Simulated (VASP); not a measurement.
# MgAu (R3m) in VASP: notebook

Runs on MgAu. Level: r2SCAN. Tasks: single point.

All numbers are computed with VASP 6.6.1; they aren't measurements. Logs are shortened: lines on timing, memory, paths and dates and some standing lists are left out, and cuts for length are marked.

### 1 The cell of the first run

Symmetry: R3m, No. 160, trigonal system. The conventional cell has a = 4.609 Å, b = 4.609 Å, c = 5.645 Å, α = 90.00°, β = 90.00°, γ = 120.00°. Mg (site symmetry 3m) has 8 Au at 2.52 to 3.12 Å and 6 Mg at 3.26 Å within 3.3 Å. Au (site symmetry 3m) has 8 Mg at 2.52 to 3.12 Å and 6 Au at 3.26 Å within 3.3 Å.

### 2 Single point, r2SCAN

POSCAR reads:

```
MgAu
1.0
    3.2590000000      0.0000000000      0.0000000000
    0.0000000000      3.2590000000      0.0000000000
    0.0000000000      0.0000000000      3.2590000000
Mg Au
1 1
Direct
    0.5531466955      0.5531466955      0.5531466955
    0.0000000000      0.0000000000      0.0000000000
```

INCAR.step1 reads:

```
SYSTEM = MgAu
PREC = Accurate
ENCUT = 660
ISMEAR = 0
SIGMA = 0.15
LREAL = .False.
LASPH = .True.
NELM = 120
NBANDS = 14
GGA = PE
ALGO = Normal
EDIFF = 1E-5
LWAVE = .True.
LCHARG = .False.
GGA_COMPAT = .False.
```

INCAR.step2 reads:

```
SYSTEM = MgAu
PREC = Accurate
ENCUT = 660
EDIFF = 1E-6
ISMEAR = 0
SIGMA = 0.15
LREAL = .False.
LASPH = .True.
NELM = 120
ALGO = Normal
ISIF = 2
LWAVE = .False.
LCHARG = .False.
METAGGA = R2SCAN
LMIXTAU = .True.
NBANDS = 14
ISTART = 1
GGA_COMPAT = .False.
```

KPOINTS reads:

```
regular mesh
0
Gamma
  14 14 14
  0 0 0
```

Potentials or basis: VASP PAW PBE potentials, release 64 (Mg, Au).

Command:

```
$ cat potpaw_PBE.64/Mg/POTCAR potpaw_PBE.64/Au/POTCAR > POTCAR
$ cp INCAR.step1 INCAR
$ mpirun -np 1 vasp_std > vasp.out
$ cp INCAR.step2 INCAR
$ mpirun -np 1 vasp_std > vasp.out
```

OUTCAR:

```text
SYSTEM = MgAu
   PREC = Accurate
   ENCUT = 660
   EDIFF = 1E-6
   ISMEAR = 0
   LREAL = .False.
   LASPH = .True.
   NELM = 120
   ISIF = 2
   METAGGA = R2SCAN
   ISTART = 1

 ion  position               nearest neighbor table
   1  0.553  0.553  0.553-   2 2.52   2 2.74   2 2.74   2 2.74   2 2.94   2 2.94   2 2.94   2 3.12

   2  0.000  0.000  0.000-   1 2.52   1 2.74   1 2.74   1 2.74   1 2.94   1 2.94   1 2.94   1 3.12

  LATTYP: Found a simple cubic cell.
 ALAT       =     3.2590000000

  Lattice vectors:

 A1 = (   3.2590000000,   0.0000000000,   0.0000000000)
 A2 = (   0.0000000000,   3.2590000000,   0.0000000000)
 A3 = (   0.0000000000,   0.0000000000,   3.2590000000)

Analysis of symmetry for initial positions (statically):
=====================================================================
 Subroutine PRICEL returns:
 Original cell was already a primitive cell.

 Routine SETGRP: Setting up the symmetry group for a
 simple cubic supercell.

 Subroutine GETGRP returns: Found  6 space group operations
 (whereof  6 operations were pure point group operations)
 out of a pool of 48 trial point group operations.

The static configuration has the point symmetry C_3v.

Analysis of symmetry for dynamics (positions and initial velocities):
=====================================================================
 Subroutine PRICEL returns:
 Original cell was already a primitive cell.

 Routine SETGRP: Setting up the symmetry group for a
 simple cubic supercell.

 Subroutine GETGRP returns: Found  6 space group operations
 (whereof  6 operations were pure point group operations)
 out of a pool of 48 trial point group operations.

The dynamic configuration has the point symmetry C_3v.

 Subroutine INISYM returns: Found  6 space group operations
 (whereof  6 operations are pure point group operations),
 and found     1 'primitive' translations

----------------------------------------------------------------------------------------

                                     Primitive cell

  volume of cell :      34.6141

  direct lattice vectors                    reciprocal lattice vectors
     3.259000000  0.000000000  0.000000000     0.306842590  0.000000000  0.000000000
     0.000000000  3.259000000  0.000000000     0.000000000  0.306842590  0.000000000
     0.000000000  0.000000000  3.259000000     0.000000000  0.000000000  0.306842590

  length of vectors
     3.259000000  3.259000000  3.259000000     0.306842590  0.306842590  0.306842590

  position of ions in fractional coordinates (direct lattice)
     0.553146695  0.553146695  0.553146695
     0.000000000  0.000000000  0.000000000

  ion indices of the primitive-cell ions
   primitive index   ion index
                 1           1
                 2           2

----------------------------------------------------------------------------------------

 KPOINTS: regular mesh

Automatic generation of k-mesh.
 Grid dimensions read from file:
 generate k-points for:   14   14   14

 Generating k-lattice:

  Cartesian coordinates                     Fractional coordinates (reciprocal lattice)
     0.021917328  0.000000000  0.000000000     0.071428571  0.000000000  0.000000000
     0.000000000  0.021917328  0.000000000     0.000000000  0.071428571  0.000000000
     0.000000000  0.000000000  0.021917328     0.000000000  0.000000000  0.071428571

  Length of vectors
     0.021917328  0.021917328  0.021917328

  Shift w.r.t. Gamma in fractional coordinates (k-lattice)
     0.000000000  0.000000000  0.000000000

 Subroutine IBZKPT returns following result:
 ===========================================

 Found    288 irreducible k-points:

 Following reciprocal coordinates:
            Coordinates               Weight
  0.000000  0.000000  0.000000      1.000000
  0.071429  0.000000  0.000000      6.000000
  0.142857  0.000000  0.000000      6.000000
  0.214286  0.000000  0.000000      6.000000
  0.285714  0.000000  0.000000      6.000000
  0.357143  0.000000  0.000000      6.000000
[... 16 lines left out ...]
 -0.142857  0.142857  0.000000      6.000000
  0.214286  0.142857  0.000000     12.000000
 [... further k-points ...]
   k-points           NKPTS =    288   k-points in BZ     NKDIM =    288   number of bands    NBANDS=     14
   number of dos      NEDOS =    301   number of ions     NIONS =      2
   total plane-waves  NPLWV =  21952
   dimension x,y,z NGX =    28 NGY =   28 NGZ =   28
   dimension x,y,z NGXF=    56 NGYF=   56 NGZF=   56
   ions per type =               1   1
   NGX,Y,Z   is equivalent  to a cutoff of  14.28, 14.28, 14.28 a.u.
   NGXF,Y,Z  is equivalent  to a cutoff of  28.57, 28.57, 28.57 a.u.
 SYSTEM =  MgAu
   PREC   = accura    normal or accurate (medium, high low for compatibility)
   ISTART =      1    job   : 0-new  1-cont  2-samecut
   ICHARG =      0    charge: 1-file 2-atom 10-const
   ISPIN  =      1    spin polarized calculation?
   LNONCOLLINEAR =      F non collinear calculations
   LSORBIT =      F    spin-orbit coupling
   LASPH  =      T    aspherical Exc in radial PAW
   ENCUT  =  660.0 eV  48.51 Ry    6.96 a.u.   6.83  6.83  6.83*2*pi/ulx,y,z
   NELM   =    120;   NELMIN=  2; NELMDL=  0     # of ELM steps
   EDIFF  = 0.1E-05   stopping-criterion for ELM
   LREAL  =      F    real-space projection
   EDIFFG = 0.1E-04   stopping-criterion for IOM
   NSW    =      0    number of steps for IOM
   IBRION =     -1    ionic relax: 0-MD 1-quasi-New 2-CG
   NFREE  =      0    steps in history (QN), initial steepest desc. (CG)
   ISIF   =      2    stress and relaxation
   ISYM   =      2    0-nonsym 1-usesym 2-fastsym
   POTIM  = 0.5000    time-step for ionic-motion
   TEBEG  =    0.0;   TEEND  =   0.0 temperature during run
   PSTRESS=    0.0 pullay stress
   NELECT =      13.0000    total number of electrons
   NUPDOWN=      -1.0000    fix difference up-down
   EMIN   =  10.00;   EMAX   =-10.00  energy-range for DOS
   EFERMI =   0.00;   METHOD = LEGACY
   ISMEAR =     0;   SIGMA  =   0.15  broadening in eV -4-tet -1-fermi 0-gaus
   EFERMI_NEDOS =   21; number of points for ismear=-14 and -15
   IALGO  =     38    algorithm
   IMIX   =      4    mixing-type and parameters
     AMIX     =   0.40;   BMIX     =  1.00
     AMIX_MAG =   1.60;   BMIX_MAG =  1.00
  volume/ion in A,a.u.               =      17.31       116.79
  Fermi-wavevector in a.u.,A,eV,Ry     =   1.181150  2.232049 18.981685  1.395114
  Thomas-Fermi vector in A             =   2.317429
   LORBIT       =      0    0 simple, 1 ext, 2 COOP (PROOUT), +10 PAW based schemes
   METAGGA = R2SCAN    functional components
   LHFCALC =     F    Hartree Fock is set to
   AEXX    =    0.0000 exact exchange contribution
   IVDW    =     0    specifies the selected vdW correction
   LEPSILON=     F    determine dielectric tensor
   LRPA    =     F    only Hartree local field effects (RPA)
 non-spin polarized calculation
 Gauss-broadening in eV      SIGMA  =   0.15
  energy-cutoff  :      660.00
  volume of cell :       34.61
 maximum number of plane-waves:      1357
   NGX = 13   NGY = 13   NGZ = 13

 number of electron      12.9999998 magnetization

 Free energy of the ion-electron system (eV)
  ---------------------------------------------------
  ext. energy  EPLUGINS =         0.00000000
  ---------------------------------------------------
  free energy    TOTEN  =       -55.83262498 eV

  energy without entropy =      -55.82659832  energy(sigma->0) =      -55.82961165

 E-fermi :   6.8144     XC(G=0): -11.8121

 val. band max:        6.8058254721   @ k =   0.3571   0.3571   0.0000
 cond. band min:       6.8288702663   @ k =  -0.4286   0.2143   0.3571
 fundamental gap:      0.0230447941
 Fermi energy:         6.8144112742

 k-point     1 :       0.0000    0.0000    0.0000
  band No.  band energies     occupation
      1      -2.7959      2.00000
      2       0.5932      2.00000
      3       0.5932      2.00000
      4       2.3856      2.00000
      5       2.4779      2.00000
      6       2.4779      2.00000
      7      12.5006      0.00000
      8      12.5006      0.00000
      9      12.7085      0.00000
     10      16.3828      0.00000
     11      16.3828      0.00000
     12      17.7735      0.00000
     13      24.6258      0.00000
     14      24.6258      0.00000

 k-point     2 :       0.0714    0.0000    0.0000
  band No.  band energies     occupation
      1      -2.7098      2.00000
      2       0.6068      2.00000
      3       0.6344      2.00000
      4       2.3569      2.00000
      5       2.4363      2.00000
      6       2.4712      2.00000
      7      11.7554      0.00000
      8      12.6203      0.00000
      9      12.8320      0.00000
     10      16.3091      0.00000
     11      16.7565      0.00000
     12      18.2762      0.00000
     13      24.3205      0.00000
     14      24.4887      0.00000

 k-point     3 :       0.1429    0.0000    0.0000
  band No.  band energies     occupation
      1      -2.4579      2.00000
      2       0.6454      2.00000
      3       0.7561      2.00000
      4       2.2600      2.00000
      5       2.3230      2.00000
      6       2.4716      2.00000
      7      10.2969      0.00000
      8      12.9651      0.00000
      9      13.1623      0.00000
     10      16.1036      0.00000
     11      17.1095      0.00000
     12      19.7930      0.00000
     13      23.6164      0.00000
     14      23.9043      0.00000
[... 324 lines left out ...]
 k-point    23 :      -0.1429    0.1429    0.0000
  band No.  band energies     occupation
      1      -2.1219      2.00000
      2       0.7462      2.00000
      3       0.8691      2.00000
      4       2.1246      2.00000
      5       2.3018      2.00000
      6       2.3305      2.00000
      7      10.3689      0.00000
      8      11.0581      0.00000
      9      13.5745      0.00000
     10      16.3055      0.00000
     11      18.7302      0.00000
     12      20.4070      0.00000
     13      22.0812      0.00000
     14      23.7324      0.00000

 k-point    24 :       0.2143    0.1429    0.0000
  band No.  band energies     occupation
      1      -1.7270      2.00000
      2       0.8194      2.00000
      3       1.0501      2.00000
      4       1.9607      2.00000
      5       2.1552      2.00000
      6       2.3447      2.00000
      7       9.0976      0.00000
      8      11.1683      0.00000
      9      14.1002      0.00000
     10      16.1462      0.00000
     11      19.2624      0.00000
     12      20.4604      0.00000
     13      22.3707      0.00000
     14      22.9044      0.00000

 [... further k-points ...]
[... 5 lines left out ...]
  --------------------------------------------------------------------------------------
  -------------------------------------------------------------------------------------
  Total        0.7956205      0.7956205      0.7956205      0.4385523      0.4385523      0.4385523
  in kB       36.8267570     36.8267570     36.8267570     20.2991978     20.2991978     20.2991978
  external PRESSURE =      36.8267570 kB  Pullay stress =       0.0000000 kB

 VOLUME and BASIS-vectors are now :
 -----------------------------------------------------------------------------
  energy-cutoff  :      660.00
  volume of cell :       34.61
      direct lattice vectors                 reciprocal lattice vectors
     3.259000000  0.000000000  0.000000000     0.306842590  0.000000000  0.000000000
     0.000000000  3.259000000  0.000000000     0.000000000  0.306842590  0.000000000
     0.000000000  0.000000000  3.259000000     0.000000000  0.000000000  0.306842590

 POSITION                                       TOTAL-FORCE (eV/Angst)
 -----------------------------------------------------------------------------------
      1.80271      1.80271      1.80271        -0.696823     -0.696823     -0.696823
      0.00000      0.00000      0.00000         0.696823      0.696823      0.696823
 -----------------------------------------------------------------------------------
    total drift:                               -0.000549     -0.000549     -0.000549

  FREE ENERGIE OF THE ION-ELECTRON SYSTEM (eV)
  ---------------------------------------------------
  free  energy   TOTEN  =       -55.8326249797 eV

  energy  without entropy=      -55.8265983193  energy(sigma->0) =      -55.82961165
```

Run time: 6 min. Hardware: 1 thread of Intel Xeon 8259CL, shared host; peak memory 0.35 GiB.

What came out:

| Item | Value |
| --- | --- |
| Free energy | -55.8326 eV |
| Pressure | 3.7 GPa |
| Largest force | 1.207 eV/Å |
| Band gap on the k mesh | zero (an odd number of electrons rules out a gap without spin polarisation) |

Forces in eV/Å, atoms in the order of the input:
```
Mg  -0.697 -0.697 -0.697
Au   0.697  0.697  0.697
```

Caveat: the cell differs from its parent crystal (all Mg atoms moved -0.300 Å, as atom 1 towards its neighbour atom 2 (Au) at 2.822 Å); the cell stands under pressure; the PAW data sets were made with another functional, which shifts forces and pressure a little; spin-orbit coupling is left out, which moves the levels of the heavy elements.

### 3 Single point, r2SCAN

POSCAR, as its differences from that of step 2:

```diff
@@ -8,3 +8,3 @@
 Direct
-    0.5531466955      0.5531466955      0.5531466955
+    0.4601399783      0.4601399783      0.4601399783
     0.0000000000      0.0000000000      0.0000000000
```

INCAR.step1 reads:

```
SYSTEM = MgAu
PREC = Accurate ; ENCUT = 660
ISMEAR = 0 ; SIGMA = 0.15
LREAL = .FALSE. ; LASPH = .TRUE.
NELM = 120 ; NBANDS = 14
GGA = PE ; ALGO = Normal
EDIFF = 1E-5 ; LWAVE = .TRUE.
LCHARG = .FALSE. ; GGA_COMPAT = .FALSE.
```

INCAR.step2 reads:

```
SYSTEM = MgAu
PREC = Accurate ; ENCUT = 660
EDIFF = 1E-6 ; ISMEAR = 0
SIGMA = 0.15 ; LREAL = .FALSE.
LASPH = .TRUE. ; NELM = 120
ALGO = Normal ; ISIF = 2
LWAVE = .FALSE. ; LCHARG = .TRUE.
METAGGA = R2SCAN ; LMIXTAU = .TRUE.
LELF = .TRUE. ; LVHAR = .TRUE.
NBANDS = 14 ; ISTART = 1
GGA_COMPAT = .FALSE.
```

KPOINTS reads:

```
regular mesh
0
G
  14 14 14
  0 0 0
```

Potentials or basis: VASP PAW PBE potentials, release 64 (Mg, Au).

Command:

```
$ cat potpaw_PBE.64/Mg/POTCAR potpaw_PBE.64/Au/POTCAR > POTCAR
$ cp INCAR.step1 INCAR
$ mpirun -np 1 vasp_std > vasp.out
$ cp INCAR.step2 INCAR
$ mpirun -np 1 vasp_std > vasp.out
```

It took 5.1 min on 1 thread of Intel Xeon 8259CL, shared host; peak memory 0.35 GiB.

The run converged. Its results:

```yaml
Free_energy: -55.9085 eV
Pressure: 2.3 GPa
Largest_force: 0.831 eV/Å
Band_gap_on_the_k_mesh: zero (an odd number of electrons rules out a gap without spin polarisation)
```

Forces on the atoms (eV/Å):
```
Mg   0.480  0.480  0.480
Au  -0.480 -0.480 -0.480
```

Stress tensor (GPa, compression positive):
```
2.34 1.10 1.10
1.10 2.34 1.10
1.10 1.10 2.34
```

Levels at points of the mesh, in eV from the Fermi level:
```tsv
k point	band 4	band 5	band 6	band 7	band 8	band 9
(0.00, 0.00, 0.00)	-4.37	-4.32	-4.32	5.72	5.72	5.84
(0.50, 0.00, 0.00)	-5.06	-4.37	-4.25	-2.75	8.01	9.03
(0.50, 0.50, 0.00)	-4.94	-3.57	-1.42	-1.41	-0.64	4.39
(0.50, 0.50, 0.50)	-3.52	-3.52	1.89	2.01	2.01	2.79
```

Caveat: the cell differs from its parent crystal (all Mg atoms moved +0.225 Å, as atom 1 towards its neighbour atom 2 (Au) at 2.822 Å); the PAW data sets were made with another functional, which shifts forces and pressure a little; spin-orbit coupling is left out, which moves the levels of the heavy elements.

### 4 Single point, r2SCAN

POSCAR, as its differences from that of step 3:

```diff
@@ -8,3 +8,3 @@
 Direct
-    0.4601399783      0.4601399783      0.4601399783
+    0.5265733478      0.5265733478      0.5265733478
     0.0000000000      0.0000000000      0.0000000000
```

INCAR.step1 reads:

```
SYSTEM = MgAu
  PREC = Accurate
  ENCUT = 660
  ISMEAR = 0
  SIGMA = 0.15
  LREAL = .FALSE.
  LASPH = .TRUE.
  NELM = 120
  NBANDS = 14
  GGA = PE
  ALGO = Normal
  EDIFF = 1E-5
  LWAVE = .TRUE.
  LCHARG = .FALSE.
  GGA_COMPAT = .FALSE.
```

INCAR.step2 reads:

```
SYSTEM = MgAu
  PREC = Accurate
  ENCUT = 660
  EDIFF = 1E-6
  ISMEAR = 0
  SIGMA = 0.15
  LREAL = .FALSE.
  LASPH = .TRUE.
  NELM = 120
  ALGO = Normal
  ISIF = 2
  LWAVE = .FALSE.
  LCHARG = .FALSE.
  METAGGA = R2SCAN
  LMIXTAU = .TRUE.
  NBANDS = 14
  ISTART = 1
  GGA_COMPAT = .FALSE.
```

KPOINTS reads:

```
Automatic mesh
0
G
  14 14 14
  0 0 0
```

Command:

```
$ cat potpaw_PBE.64/Mg/POTCAR potpaw_PBE.64/Au/POTCAR > POTCAR
$ cp INCAR.step1 INCAR
$ mpirun -np 1 vasp_std > vasp.out
$ cp INCAR.step2 INCAR
$ mpirun -np 1 vasp_std > vasp.out
```

It took 5.7 min on 1 thread of Intel Xeon 8259CL, shared host; peak memory 0.35 GiB.

It converged, with:

* Free energy: -55.9588 eV
* Pressure: 1.4 GPa
* Largest force: 0.520 eV/Å
* Band gap on the k mesh: zero (an odd number of electrons rules out a gap without spin polarisation)

Forces in eV/Å, atoms in the order of the input:
```
Mg  -0.300 -0.300 -0.300
Au   0.300  0.300  0.300
```

Stress tensor (GPa, compression positive):
```
1.41 0.47 0.47
0.47 1.41 0.47
0.47 0.47 1.41
```

Levels at points of the mesh, in eV from the Fermi level:
```
           k point  band 2  band 3  band 4  band 5  band 6  band 7  band 8  band 9  band 10  band 11
(0.00, 0.00, 0.00)   -6.16   -6.16   -4.33   -4.30   -4.30    5.75    5.75    5.80     9.44     9.44
(0.50, 0.00, 0.00)   -5.86   -5.06   -5.04   -4.39   -4.22   -2.73    7.96    9.01     9.01    12.13
(0.50, 0.50, 0.00)   -6.01   -4.94   -4.93   -3.55   -1.42   -1.42   -0.64    4.42    12.50    12.95
(0.50, 0.50, 0.50)   -6.27   -6.27   -3.50   -3.50    1.96    2.02    2.02    2.75     5.45     6.47
```

Caveat: the cell differs from its parent crystal (all Mg atoms moved -0.150 Å, as atom 1 towards its neighbour atom 2 (Au) at 2.822 Å); the PAW data sets were made with another functional, which shifts forces and pressure a little; spin-orbit coupling is left out, which moves the levels of the heavy elements.

### 5 Overview

| cell | gap on the mesh (eV) | pressure (GPa) | largest force (eV/Å) |
| --- | --- | --- | --- |
| as given, atomic positions A | none | 3.7 | 1.21 |
| as given, atomic positions B | none | 2.3 | 0.83 |
| as given, atomic positions C | none | 1.4 | 0.52 |

Alike in all rows: task single point; level r2SCAN; potentials or basis VASP PAW PBE potentials, release 64 (Mg, Au); no spin polarisation; k mesh 14 × 14 × 14; cutoff (eV) 660; smearing gaussian 0.15 eV.

Caveats: the PAW data sets were made with another functional, which shifts forces and pressure a little; spin-orbit coupling is left out, which moves the levels of the heavy elements; the cell stands under pressure (at least some runs).

Absolute energies hang on the potentials; compare differences alone.

The gap in the log of VASP goes by the Fermi energy; the results here count the filled bands.